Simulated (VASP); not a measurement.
# BaAlSiH (P3m1) in VASP: a series of runs

The runs below take BaAlSiH through single point, with LDA.

All numbers are computed with VASP 6.6.1; they aren't measurements. Logs are shortened: lines on timing, memory, paths and dates and some standing lists are left out, and cuts for length are marked.

## 1. The cell of the first run

The structure is trigonal, space group P3m1 (No. 156). The conventional cell has a = 3.684 Å, b = 3.684 Å, c = 5.263 Å, α = 90.00°, β = 90.00°, γ = 120.00°. Around Ba (site symmetry 3m) lie 3 H at 2.24 Å. Around Al (site symmetry 3m) lie 1 H at 1.74 Å. Si (site symmetry 3m) has 3 Al at 2.17 Å as nearest neighbours. H (site symmetry 3m) is surrounded by 1 Al at 1.74 Å.

The cell comes from a database or a generator and needn't be the stable form of this composition.

## 2. Single point, LDA (strain -0.1500 x Voigt [1, 1, 0, 0, 0, 0], atoms carried along)

File INCAR:

```
PREC = Accurate ; ENCUT = 520
EDIFF = 1E-6 ; ISMEAR = 0
SIGMA = 0.05 ; LREAL = False
LASPH = True ; NELM = 100
ALGO = Normal ; ISIF = 2
LWAVE = False ; LCHARG = False
NBANDS = 17
```

File KPOINTS:

```
Automatic mesh
0
Gamma
  9 9 6
```

File POSCAR:

```
BaAlSiH
1.0
    3.6840933923      0.0000000000      0.0000000000
   -1.8420466962      3.1905184677      0.0000000000
    0.0000000000      0.0000000000      5.2625520000
Ba Al Si H
1 1 1 1
Direct
    1.0000000000      0.0000000000      0.0004360000
    0.6666666667      0.3333333333      0.4652480000
    0.3333333333      0.6666666667      0.5423070000
    0.6666666667      0.3333333333      0.1349100000
```

Potentials or basis: VASP PAW LDA potentials, release 64 (Ba_sv, Al, Si, H).

Run with:

```sh
$ cat potpaw_LDA.64/Ba_sv/POTCAR potpaw_LDA.64/Al/POTCAR potpaw_LDA.64/Si/POTCAR potpaw_LDA.64/H/POTCAR > POTCAR
$ mpirun -np 1 vasp_std > vasp.out
```

OUTCAR:

```text
PREC = Accurate
   ENCUT = 520
   EDIFF = 1E-6
   ISMEAR = 0
   LREAL = False
   LASPH = True
   NELM = 100
   ISIF = 2

 ion  position               nearest neighbor table
   1  0.000  0.000  0.000-   4 2.24   4 2.24   4 2.24   3 3.22   3 3.22   3 3.22   2 3.24   2 3.24
                             2 3.24   2 3.53   2 3.53   2 3.53   3 3.56   3 3.56   3 3.56
   2  0.667  0.333  0.465-   4 1.74   3 2.17   3 2.17   3 2.17   1 3.24   1 3.24   1 3.24   1 3.53
                             1 3.53   1 3.53
   3  0.333  0.667  0.542-   2 2.17   2 2.17   2 2.17   1 3.22   1 3.22   1 3.22   1 3.56   1 3.56
                             1 3.56
   4  0.667  0.333  0.135-   2 1.74   1 2.24   1 2.24   1 2.24

  LATTYP: Found a hexagonal cell.
 ALAT       =     3.6840933923
 C/A-ratio  =     1.4284523870

  Lattice vectors:

 A1 = (   3.6840933923,   0.0000000000,   0.0000000000)
 A2 = (  -1.8420466962,   3.1905184677,   0.0000000000)
 A3 = (   0.0000000000,   0.0000000000,   5.2625520000)

Analysis of symmetry for initial positions (statically):
=====================================================================
 Subroutine PRICEL returns:
 Original cell was already a primitive cell.

 Routine SETGRP: Setting up the symmetry group for a
 hexagonal supercell.

 Subroutine GETGRP returns: Found  6 space group operations
 (whereof  6 operations were pure point group operations)
 out of a pool of 24 trial point group operations.

The static configuration has the point symmetry C_3v.

Analysis of symmetry for dynamics (positions and initial velocities):
=====================================================================
 Subroutine PRICEL returns:
 Original cell was already a primitive cell.

 Routine SETGRP: Setting up the symmetry group for a
 hexagonal supercell.

 Subroutine GETGRP returns: Found  6 space group operations
 (whereof  6 operations were pure point group operations)
 out of a pool of 24 trial point group operations.

The dynamic configuration has the point symmetry C_3v.

 Subroutine INISYM returns: Found  6 space group operations
 (whereof  6 operations are pure point group operations),
 and found     1 'primitive' translations

----------------------------------------------------------------------------------------

                                     Primitive cell

  volume of cell :      61.8569
[... 88 lines left out ...]
   LNONCOLLINEAR =      F non collinear calculations
   LSORBIT =      F    spin-orbit coupling
   LASPH  =      T    aspherical Exc in radial PAW
   ENCUT  =  520.0 eV  38.22 Ry    6.18 a.u.   6.85  6.85  9.78*2*pi/ulx,y,z
   NELM   =    100;   NELMIN=  2; NELMDL= -5     # of ELM steps
   EDIFF  = 0.1E-05   stopping-criterion for ELM
   LREAL  =      F    real-space projection
   EDIFFG = 0.1E-04   stopping-criterion for IOM
   NSW    =      0    number of steps for IOM
   IBRION =     -1    ionic relax: 0-MD 1-quasi-New 2-CG
   NFREE  =      0    steps in history (QN), initial steepest desc. (CG)
   ISIF   =      2    stress and relaxation
   ISYM   =      2    0-nonsym 1-usesym 2-fastsym
   POTIM  = 0.5000    time-step for ionic-motion
   TEBEG  =    0.0;   TEEND  =   0.0 temperature during run
   PSTRESS=    0.0 pullay stress
   NELECT =      18.0000    total number of electrons
   NUPDOWN=      -1.0000    fix difference up-down
   EMIN   =  10.00;   EMAX   =-10.00  energy-range for DOS
   EFERMI =   0.00;   METHOD = LEGACY
   ISMEAR =     0;   SIGMA  =   0.05  broadening in eV -4-tet -1-fermi 0-gaus
   EFERMI_NEDOS =   21; number of points for ismear=-14 and -15
   IALGO  =     38    algorithm
   IMIX   =      4    mixing-type and parameters
     AMIX     =   0.40;   BMIX     =  1.00
     AMIX_MAG =   1.60;   BMIX_MAG =  1.00
  volume/ion in A,a.u.               =      15.46       104.36
  Fermi-wavevector in a.u.,A,eV,Ry     =   1.084850  2.050069 16.012681  1.176899
  Thomas-Fermi vector in A             =   2.220949
   LORBIT       =      0    0 simple, 1 ext, 2 COOP (PROOUT), +10 PAW based schemes
   GGA     = CA    functional components
   LHFCALC =     F    Hartree Fock is set to
   AEXX    =    0.0000 exact exchange contribution
   IVDW    =     0    specifies the selected vdW correction
   LEPSILON=     F    determine dielectric tensor
   LRPA    =     F    only Hartree local field effects (RPA)
 non-spin polarized calculation
 Gauss-broadening in eV      SIGMA  =   0.05
  energy-cutoff  :      520.00
  volume of cell :       61.86
 maximum number of plane-waves:      1678
   NGX = 13   NGY = 13   NGZ = 19

 number of electron      17.9999999 magnetization

 Free energy of the ion-electron system (eV)
  ---------------------------------------------------
  ext. energy  EPLUGINS =         0.00000000
  ---------------------------------------------------
  free energy    TOTEN  =       -15.59240188 eV

  energy without entropy =      -15.59203042  energy(sigma->0) =      -15.59221615

 E-fermi :   6.5053     XC(G=0): -10.6143

 val. band max:        6.3976348631   @ k =   0.0000   0.0000   0.3333
 cond. band min:       6.5244775907   @ k =   0.0000   0.0000   0.5000
 fundamental gap:      0.1268427276
 Fermi energy:         6.5053071962

 k-point     1 :       0.0000    0.0000    0.0000
  band No.  band energies     occupation
      1     -21.2761      2.00000
      2      -7.0558      2.00000
      3      -5.6691      2.00000
      4      -5.6691      2.00000
      5      -4.2792      2.00000
      6       1.6773      2.00000
[... 457 lines left out ...]
      4      -6.1039      2.00000
      5      -2.7048      2.00000
      6       1.1836      2.00000
[... 9 lines left out ...]
     16      13.1489      0.00000
     17      15.0016      0.00000

 [... further k-points ...]
[... 5 lines left out ...]
  --------------------------------------------------------------------------------------
  -------------------------------------------------------------------------------------
  Total       17.1897912     17.1897912      3.6113336     -0.0000000      0.0000000     -0.0000000
  in kB      445.2386824    445.2386824     93.5383915     -0.0000000      0.0000000     -0.0000000
  external PRESSURE =     328.0052521 kB  Pullay stress =       0.0000000 kB

 VOLUME and BASIS-vectors are now :
 -----------------------------------------------------------------------------
  energy-cutoff  :      520.00
  volume of cell :       61.86
      direct lattice vectors                 reciprocal lattice vectors
     3.684093392  0.000000000  0.000000000     0.271437201  0.156714341  0.000000000
    -1.842046696  3.190518468  0.000000000     0.000000000  0.313428683  0.000000000
     0.000000000  0.000000000  5.262552000     0.000000000  0.000000000  0.190021875

 POSITION                                       TOTAL-FORCE (eV/Angst)
 -----------------------------------------------------------------------------------
      0.00000      0.00000      0.00229         0.000000     -0.000000     -0.186006
      1.84205      1.06351      2.44839        -0.000000     -0.000000     -0.921227
     -0.00000      2.12701      2.85392         0.000000      0.000000      0.730548
      1.84205      1.06351      0.70997         0.000000     -0.000000      0.376685
 -----------------------------------------------------------------------------------
    total drift:                                0.000000     -0.000000      0.000033

  FREE ENERGIE OF THE ION-ELECTRON SYSTEM (eV)
  ---------------------------------------------------
  free  energy   TOTEN  =       -15.5924018846 eV

  energy  without entropy=      -15.5920304203  energy(sigma->0) =      -15.59221615
```

Wall time 39 s (1 thread of Intel Xeon Platinum 8488C (Sapphire Rapids), shared host); peak memory 0.21 GiB.

Results:

| Item | Value |
| --- | --- |
| Free energy | -15.5924 eV |
| Pressure | 32.8 GPa |
| Largest force | 0.921 eV/Å |
| Band gap on the k mesh | none (metal or under the smearing width) |

Forces on the atoms (eV/Å):
```
Ba   0.000  0.000 -0.186
Al   0.000  0.000 -0.921
Si   0.000  0.000  0.731
H    0.000  0.000  0.377
```

Stress tensor (GPa, compression positive):
```
44.52  0.00  0.00
 0.00 44.52  0.00
 0.00  0.00  9.35
```

Levels at points of the mesh, in eV from the Fermi level:
```csv
k point,band 5,band 6,band 7,band 8,band 9,band 10,band 11,band 12,band 13,band 14
"(0.00, 0.00, 0.00)",-10.78,-4.83,-1.88,-0.39,-0.39,2.39,3.07,3.07,4.07,4.07
"(0.00, 0.00, 0.50)",-9.17,-6.15,-1.49,0.02,0.02,1.73,1.86,1.86,2.57,2.57
```

Caveat: so large a pressure means that the cell lies far from this level's equilibrium, or that cutoff or potentials fall short. The run has no spin-orbit coupling, so splittings on Ba are missing.

(Part 1 of 3 ends here.)
